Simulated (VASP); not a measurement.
# MgGeP2 (I-42d) in VASP: notebook

Aim: see how the results for MgGeP2 move with the level of theory and the settings. Levels: SCAN+D3(BJ), PBEsol+rVV10. Tasks: single point, relaxation of cell and atoms.

All numbers are computed with VASP 6.6.1; they aren't measurements. Logs are shortened: lines on timing, memory, paths and dates and some standing lists are left out, and cuts for length are marked.

### Step 1. The crystal as given

Symmetry: I-42d, No. 122, tetragonal system. Conventional cell: a = 5.759 Å, b = 5.759 Å, c = 10.624 Å, α = 90.00°, β = 90.00°, γ = 90.00°. Around Ge (site symmetry -4) lie 4 P at 2.33 Å. P (site symmetry 2) is surrounded by 2 Ge at 2.33 Å and 2 Mg at 2.54 Å. Mg (site symmetry -4) has 4 P at 2.54 Å as nearest neighbours.

The cell comes from a database or a generator and needn't be the stable form of this composition.

### Step 2. Single point, SCAN+D3(BJ)

INCAR reads:

```
SYSTEM = MgGeP2
PREC = Accurate
ENCUT = 550
EDIFF = 1E-6
ISMEAR = 0
SIGMA = 0.05
LREAL = .FALSE.
LASPH = .TRUE.
NELM = 60
ALGO = Normal
ISIF = 2
LWAVE = .FALSE.
LCHARG = .FALSE.
METAGGA = SCAN
LMIXTAU = .TRUE.
IVDW = 12
```

KPOINTS reads:

```
Automatic mesh
0
G
  7 7 7
  0 0 0
```

POSCAR reads:

```
MgGeP2
6.6935
   -0.430214651318      0.430214651318      0.793610686158
    0.430214651318     -0.430214651318      0.793610686158
    0.430214651318      0.430214651318     -0.793610686158
Ge P Mg
2 4 2
Direct
    0.7500000000      0.2500000000      0.5000000000
    0.0000000000      0.0000000000      0.0000000000
    0.6554368600      0.1250000000      0.0304368600
    0.0945631400      0.6250000000      0.9695631400
    0.3750000000      0.3445631400      0.4695631400
    0.8750000000      0.9054368600      0.5304368600
    0.2500000000      0.7500000000      0.5000000000
    0.5000000000      0.5000000000      0.0000000000
```

Potentials or basis: VASP PAW PBE potentials, release 64 (Ge_d_GW, P_GW, Mg_GW).

Launch:

```console
cat potpaw_PBE.64/Ge_d_GW/POTCAR potpaw_PBE.64/P_GW/POTCAR potpaw_PBE.64/Mg_GW/POTCAR > POTCAR
mpirun -np 1 vasp_std > vasp.out
```

OUTCAR:

```text
SYSTEM = MgGeP2
   PREC = Accurate
   ENCUT = 550
   EDIFF = 1E-6
   ISMEAR = 0
   LREAL = .FALSE.
   LASPH = .TRUE.
   NELM = 60
   ISIF = 2
   METAGGA = SCAN
   IVDW = 12
 IVDW          = 12

 ion  position               nearest neighbor table
   1  0.750  0.250  0.500-   4 2.33   3 2.33   5 2.33   6 2.33
   2  0.000  0.000  0.000-   5 2.33   4 2.33   3 2.33   6 2.33
   3  0.655  0.125  0.030-   1 2.33   2 2.33
   4  0.095  0.625  0.970-   1 2.33   2 2.33
   5  0.375  0.345  0.470-   2 2.33   1 2.33
   6  0.875  0.905  0.530-   1 2.33   2 2.33
   7  0.250  0.750  0.500-
   8  0.500  0.500  0.000-

  LATTYP: Found a body centered tetragonal cell.
 ALAT       =     5.7592835372
 C/A-ratio  =     1.8446854000

  Lattice vectors:

 A1 = (  -2.8796417686,   2.8796417686,   5.3120331278)
 A2 = (   2.8796417686,  -2.8796417686,   5.3120331278)
 A3 = (   2.8796417686,   2.8796417686,  -5.3120331278)

Analysis of symmetry for initial positions (statically):
=====================================================================
 Subroutine PRICEL returns:
 Original cell was already a primitive cell.

 Routine SETGRP: Setting up the symmetry group for a
 body centered tetragonal supercell.

 Subroutine GETGRP returns: Found  8 space group operations
 (whereof  4 operations were pure point group operations)
 out of a pool of 16 trial point group operations.

The static configuration has the point symmetry S_4 .
 The point group associated with its full space group is D_2d.

Analysis of symmetry for dynamics (positions and initial velocities):
=====================================================================
 Subroutine PRICEL returns:
 Original cell was already a primitive cell.

 Routine SETGRP: Setting up the symmetry group for a
 body centered tetragonal supercell.

 Subroutine GETGRP returns: Found  8 space group operations
 (whereof  4 operations were pure point group operations)
 out of a pool of 16 trial point group operations.

The dynamic configuration has the point symmetry S_4 .
 The point group associated with its full space group is D_2d.

 Subroutine INISYM returns: Found  8 space group operations
 (whereof  4 operations are pure point group operations),
 and found     1 'primitive' translations

----------------------------------------------------------------------------------------

                                     Primitive cell

  volume of cell :     176.1967

  direct lattice vectors                    reciprocal lattice vectors
    -2.879641769  2.879641769  5.312033128     0.000000000  0.173632709  0.094125919
     2.879641769 -2.879641769  5.312033128     0.173632709  0.000000000  0.094125919
     2.879641769  2.879641769 -5.312033128     0.173632709  0.173632709  0.000000000

  length of vectors
     6.693457207  6.693457207  6.693457207     0.197504446  0.197504446  0.245553731

  position of ions in fractional coordinates (direct lattice)
     0.750000000  0.250000000  0.500000000
     0.000000000  0.000000000  0.000000000
     0.655436860  0.125000000  0.030436860
     0.094563140  0.625000000  0.969563140
     0.375000000  0.344563140  0.469563140
     0.875000000  0.905436860  0.530436860
     0.250000000  0.750000000  0.500000000
     0.500000000  0.500000000  0.000000000

  ion indices of the primitive-cell ions
   primitive index   ion index
                 1           1
                 2           2
                 3           3
                 4           4
                 5           5
                 6           6
                 7           7
                 8           8

----------------------------------------------------------------------------------------

 KPOINTS: Automatic mesh

Automatic generation of k-mesh.
 Grid dimensions read from file:
 generate k-points for:    7    7    7

 Generating k-lattice:

  Cartesian coordinates                     Fractional coordinates (reciprocal lattice)
     0.000000000  0.024804673  0.013446560     0.142857143  0.000000000  0.000000000
     0.024804673  0.000000000  0.013446560     0.000000000  0.142857143  0.000000000
     0.024804673  0.024804673  0.000000000     0.000000000  0.000000000  0.142857143

  Length of vectors
     0.028214921  0.028214921  0.035079104

  Shift w.r.t. Gamma in fractional coordinates (k-lattice)
     0.000000000  0.000000000  0.000000000

 Subroutine IBZKPT returns following result:
 ===========================================

 Found     40 irreducible k-points:

 Following reciprocal coordinates:
            Coordinates               Weight
  0.000000  0.000000  0.000000      1.000000
  0.142857  0.000000 -0.000000      8.000000
  0.285714 -0.000000  0.000000      8.000000
  0.428571  0.000000  0.000000      8.000000
  0.142857  0.142857 -0.000000      8.000000
  0.285714  0.142857 -0.000000     16.000000
[... 16 lines left out ...]
 -0.142857  0.285714  0.142857      8.000000
 -0.428571  0.428571  0.142857      8.000000
 [... further k-points ...]
   k-points           NKPTS =     40   k-points in BZ     NKDIM =     40   number of bands    NBANDS=     31
   number of dos      NEDOS =    301   number of ions     NIONS =      8
   total plane-waves  NPLWV = 157464
   dimension x,y,z NGX =    54 NGY =   54 NGZ =   54
   dimension x,y,z NGXF=   108 NGYF=  108 NGZF=  108
   ions per type =               2   4   2
   NGX,Y,Z   is equivalent  to a cutoff of  13.41, 13.41, 13.41 a.u.
   NGXF,Y,Z  is equivalent  to a cutoff of  26.82, 26.82, 26.82 a.u.
 SYSTEM =  MgGeP2
   PREC   = accura    normal or accurate (medium, high low for compatibility)
   ISTART =      0    job   : 0-new  1-cont  2-samecut
   ICHARG =      2    charge: 1-file 2-atom 10-const
   ISPIN  =      1    spin polarized calculation?
   LNONCOLLINEAR =      F non collinear calculations
   LSORBIT =      F    spin-orbit coupling
   LASPH  =      T    aspherical Exc in radial PAW
   ENCUT  =  550.0 eV  40.42 Ry    6.36 a.u.  12.80 12.80 12.80*2*pi/ulx,y,z
   NELM   =     60;   NELMIN=  2; NELMDL= -5     # of ELM steps
   EDIFF  = 0.1E-05   stopping-criterion for ELM
   LREAL  =      F    real-space projection
   EDIFFG = 0.1E-04   stopping-criterion for IOM
   NSW    =      0    number of steps for IOM
   IBRION =     -1    ionic relax: 0-MD 1-quasi-New 2-CG
   NFREE  =      0    steps in history (QN), initial steepest desc. (CG)
   ISIF   =      2    stress and relaxation
   ISYM   =      2    0-nonsym 1-usesym 2-fastsym
   POTIM  = 0.5000    time-step for ionic-motion
   TEBEG  =    0.0;   TEEND  =   0.0 temperature during run
   PSTRESS=    0.0 pullay stress
   NELECT =      52.0000    total number of electrons
   NUPDOWN=      -1.0000    fix difference up-down
   EMIN   =  10.00;   EMAX   =-10.00  energy-range for DOS
   EFERMI =   0.00;   METHOD = LEGACY
   ISMEAR =     0;   SIGMA  =   0.05  broadening in eV -4-tet -1-fermi 0-gaus
   EFERMI_NEDOS =   21; number of points for ismear=-14 and -15
   IALGO  =     38    algorithm
   IMIX   =      4    mixing-type and parameters
     AMIX     =   0.40;   BMIX     =  1.00
     AMIX_MAG =   1.60;   BMIX_MAG =  1.00
  volume/ion in A,a.u.               =      22.02       148.63
  Fermi-wavevector in a.u.,A,eV,Ry     =   1.089959  2.059723 16.163857  1.188010
  Thomas-Fermi vector in A             =   2.226173
   LORBIT       =      0    0 simple, 1 ext, 2 COOP (PROOUT), +10 PAW based schemes
   METAGGA = SCAN    functional components
   LHFCALC =     F    Hartree Fock is set to
   AEXX    =    0.0000 exact exchange contribution
   IVDW    =    12    specifies the selected vdW correction
   LEPSILON=     F    determine dielectric tensor
   LRPA    =     F    only Hartree local field effects (RPA)
 non-spin polarized calculation
 Gauss-broadening in eV      SIGMA  =   0.05
  energy-cutoff  :      550.00
  volume of cell :      176.20
 maximum number of plane-waves:      5180
 NGX is ok and might be reduce to    54
   NGX = 25   NGY = 25   NGZ = 25

 number of electron      52.0000017 magnetization

 Free energy of the ion-electron system (eV)
  ---------------------------------------------------
  ext. energy  EPLUGINS =         0.00000000
  ---------------------------------------------------
  free energy    TOTEN  =       -92.74909636 eV

  energy without entropy =      -92.74909636  energy(sigma->0) =      -92.74909636

 E-fermi :   2.8802     XC(G=0):  -9.6523

 val. band max:        2.6667613799   @ k =   0.0000   0.0000   0.0000
 cond. band min:       4.3863324192   @ k =   0.0000   0.0000   0.0000
 fundamental gap:      1.7195710392
 Fermi energy:         2.8802493862

 k-point     1 :       0.0000    0.0000    0.0000
  band No.  band energies     occupation
      1     -22.4289      2.00000
      2     -22.4278      2.00000
      3     -22.4277      2.00000
      4     -22.4226      2.00000
      5     -22.4174      2.00000
      6     -22.4173      2.00000
[... 23 lines left out ...]
     30       6.5971      0.00000
     31       6.5999      0.00000

 k-point     2 :       0.1429    0.0000   -0.0000
  band No.  band energies     occupation
      1     -22.4288      2.00000
      2     -22.4277      2.00000
      3     -22.4274      2.00000
      4     -22.4225      2.00000
      5     -22.4178      2.00000
      6     -22.4172      2.00000
[... 23 lines left out ...]
     30       6.3963      0.00000
     31       6.5540      0.00000

 k-point     3 :       0.2857   -0.0000    0.0000
  band No.  band energies     occupation
      1     -22.4288      2.00000
      2     -22.4279      2.00000
      3     -22.4267      2.00000
      4     -22.4224      2.00000
      5     -22.4190      2.00000
      6     -22.4169      2.00000
[... 23 lines left out ...]
     30       6.3582      0.00000
     31       6.5789      0.00000

 k-point     4 :       0.4286    0.0000    0.0000
  band No.  band energies     occupation
      1     -22.4287      2.00000
      2     -22.4281      2.00000
      3     -22.4260      2.00000
      4     -22.4218      2.00000
      5     -22.4206      2.00000
      6     -22.4167      2.00000
[... 23 lines left out ...]
     30       6.8138      0.00000
     31       7.0658      0.00000

 k-point     5 :       0.1429    0.1429   -0.0000
  band No.  band energies     occupation
      1     -22.4286      2.00000
      2     -22.4280      2.00000
      3     -22.4273      2.00000
      4     -22.4227      2.00000
      5     -22.4176      2.00000
      6     -22.4176      2.00000
[... 23 lines left out ...]
     30       6.2903      0.00000
     31       6.5200      0.00000
[... 542 lines left out ...]
     30       6.5228      0.00000
     31       7.0456      0.00000

 k-point    22 :      -0.2857    0.2857    0.1429
  band No.  band energies     occupation
      1     -22.4289      2.00000
      2     -22.4276      2.00000
      3     -22.4255      2.00000
      4     -22.4217      2.00000
      5     -22.4210      2.00000
      6     -22.4172      2.00000
[... 23 lines left out ...]
     30       6.5940      0.00000
     31       7.2354      0.00000

 k-point    23 :      -0.1429    0.2857    0.1429
  band No.  band energies     occupation
      1     -22.4291      2.00000
      2     -22.4276      2.00000
      3     -22.4258      2.00000
      4     -22.4214      2.00000
      5     -22.4212      2.00000
      6     -22.4167      2.00000
[... 23 lines left out ...]
     30       6.4917      0.00000
     31       7.5265      0.00000

 k-point    24 :      -0.4286    0.4286    0.1429
  band No.  band energies     occupation
      1     -22.4285      2.00000
      2     -22.4279      2.00000
      3     -22.4245      2.00000
      4     -22.4232      2.00000
      5     -22.4198      2.00000
      6     -22.4183      2.00000
[... 23 lines left out ...]
     30       6.8094      0.00000
     31       7.0406      0.00000

 [... further k-points ...]

------------------------ aborting loop because EDIFF is reached ----------------------------------------

 Edisp (eV)   -0.78093

 E6    (eV) :    -0.7809

 E8    (eV) :     0.0000

  FORCE on cell =-STRESS in cart. coord.  units (eV):
  Direction    XX          YY          ZZ          XY          YZ          ZX
  --------------------------------------------------------------------------------------
  -------------------------------------------------------------------------------------
  Total      -1.18746    -1.18746    -1.09101     0.00000     0.00000     0.00000
  in kB     -10.79776   -10.79776    -9.92067     0.00000     0.00000     0.00000
  external pressure =      -10.51 kB  Pullay stress =        0.00 kB

 VOLUME and BASIS-vectors are now :
 -----------------------------------------------------------------------------
  energy-cutoff  :      550.00
  volume of cell :      176.20
      direct lattice vectors                 reciprocal lattice vectors
    -2.879641769  2.879641769  5.312033128     0.000000000  0.173632709  0.094125919
     2.879641769 -2.879641769  5.312033128     0.173632709  0.000000000  0.094125919
     2.879641769  2.879641769 -5.312033128     0.173632709  0.173632709  0.000000000

 POSITION                                       TOTAL-FORCE (eV/Angst)
 -----------------------------------------------------------------------------------
     -0.00000      2.87964      2.65602        -0.000000     -0.000000     -0.000000
      0.00000      0.00000      0.00000        -0.000000     -0.000000     -0.000000
     -1.43982      1.61512      3.98402        -0.000000     -0.077904     -0.000000
      4.31946      1.26453     -1.32801        -0.000000      0.077904     -0.000000
      1.26453      1.43982      1.32801         0.077904     -0.000000     -0.000000
      1.61512      1.43982      6.64004        -0.077904     -0.000000     -0.000000
      2.87964     -0.00000      2.65602        -0.000000     -0.000000     -0.000000
      0.00000      0.00000      5.31203        -0.000000     -0.000000      0.000000
 -----------------------------------------------------------------------------------
    total drift:                               -0.000145     -0.000145     -0.000183

  FREE ENERGIE OF THE ION-ELECTRON SYSTEM (eV)
  ---------------------------------------------------
  free  energy   TOTEN  =       -93.5300239590 eV

  energy  without entropy=      -93.5300239590  energy(sigma->0) =      -93.53002396
```

Run time: 23 min. Hardware: 1 thread of Intel Xeon 6975P-C (Granite Rapids), shared host; peak memory 0.62 GiB.

Results:

- Free energy: -93.5300 eV
- Pressure: -1.1 GPa
- Largest force: 0.078 eV/Å
- Band gap on the k mesh: 1.72 eV, direct
- Dispersion energy per atom: -0.098 eV

Forces in eV/Å, atoms in the order of the input:
```
Ge   0.000  0.000  0.000
Ge   0.000  0.000  0.000
P    0.000 -0.078  0.000
P    0.000  0.078  0.000
P    0.078  0.000  0.000
P   -0.078  0.000  0.000
Mg   0.000  0.000  0.000
Mg   0.000  0.000  0.000
```

Stress tensor (GPa, compression positive):
```
-1.08  0.00  0.00
 0.00 -1.08  0.00
 0.00  0.00 -0.99
```

Caveat: the PAW data sets were made with another functional, which shifts forces and pressure a little; an odd mesh through Γ misses points on the zone boundary, where band edges often lie.

### Step 3. Relaxation of cell and atoms, PBEsol+rVV10

INCAR reads:

```
  PREC = Accurate
  ENCUT = 600
  EDIFF = 1E-6
  ISMEAR = -1
  SIGMA = 0.05
  LREAL = False
  LASPH = True
  NELM = 80
  ALGO = Normal
  ISIF = 3
  LWAVE = False
  LCHARG = False
  GGA = PS
  LUSE_VDW = True
  IVDW_NL = 2
  BPARAM = 20.0
  CPARAM = 0.0093
  IBRION = 2
  NSW = 40
  EDIFFG = -0.005
```

KPOINTS reads:

```
Automatic mesh
0
Gamma
  5 5 5
```

POSCAR, as its differences from that of step 2:

```diff
@@ -1,6 +1,6 @@
 MgGeP2
-6.6935
-   -0.430214651318      0.430214651318      0.793610686158
-    0.430214651318     -0.430214651318      0.793610686158
-    0.430214651318      0.430214651318     -0.793610686158
+1.0
+   -2.8796417686      2.8796417686      5.3120331278
+    2.8796417686     -2.8796417686      5.3120331278
+    2.8796417686      2.8796417686     -5.3120331278
 Ge P Mg
```

Potentials or basis: VASP PAW PBE potentials, release 64 (Ge_d, P, Mg).

Launch:

```console
cat potpaw_PBE.64/Ge_d/POTCAR potpaw_PBE.64/P/POTCAR potpaw_PBE.64/Mg/POTCAR > POTCAR
mpirun -np 1 vasp_std > vasp.out
```

It took 26 min on 1 thread of Intel Xeon Platinum 8488C (Sapphire Rapids), shared host; peak memory 1 GiB.

The run converged. Its results:

```yaml
Free_energy: -38.0289 eV
Relaxed_volume: 21.84 Å³/atom
Relaxed_cell: a = 6.654 Å, b = 6.654 Å, c = 6.654 Å, α = 128.67°, β = 128.67°, γ = 75.54°
Space_group_after_relaxing_to_0.05_Å: I-42d (No. 122)
Energy_gained_by_relaxing: 0.4 meV/atom
Ionic_steps: 9
Pressure_after_relaxing: 0.0 GPa
Band_gap_on_the_k_mesh: 1.25 eV, direct
```

Forces in eV/Å, atoms in the order of the input:
```
Ge   0.000  0.000  0.000
Ge   0.000  0.000  0.000
P    0.000 -0.003  0.000
P    0.000  0.003  0.000
P    0.003  0.000  0.000
P   -0.003  0.000  0.000
Mg   0.000  0.000  0.000
Mg   0.000  0.000  0.000
```

Step by step:
```
step  energy change (eV)  largest force (eV/Å)  pressure (GPa)  volume (Å³)
   1              0.0000                0.0212           -0.53       176.20
   2             -0.0023                0.0310            0.21       174.36
   3             -0.0025                0.0288            0.04       174.78
   4             -0.0030                0.0101            0.03       174.76
   5             -0.0033                0.0215            0.00       174.73
   6             -0.0035                0.0126            0.01       174.72
   7             -0.0035                0.0051            0.02       174.71
   8             -0.0036                0.0096            0.03       174.70
   9             -0.0036                0.0026            0.01       174.71
```

Final structure:
```
Ge P Mg
1.0
    -2.88166    2.88166    5.25968
     2.88166   -2.88166    5.25968
     2.88166    2.88166   -5.25968
Ge P Mg
2 4 2
Direct
  0.75000 0.25000 0.50000
  0.00000 0.00000 0.00000
  0.65512 0.12500 0.03012
  0.09488 0.62500 0.96988
  0.37500 0.34488 0.46988
  0.87500 0.90512 0.53012
  0.25000 0.75000 0.50000
  0.50000 0.50000 0.00000
```

Levels at points of the mesh, in eV from the valence-band top:
```csv
k point,band 24,band 25,band 26,band 27,band 28,band 29
"(0.00, 0.00, 0.00)",-0.25,-0.25,0.00,1.25,1.78,1.99
```

Caveat: the PAW data sets were made with another functional, which shifts forces and pressure a little; an odd mesh through Γ misses points on the zone boundary, where band edges often lie.
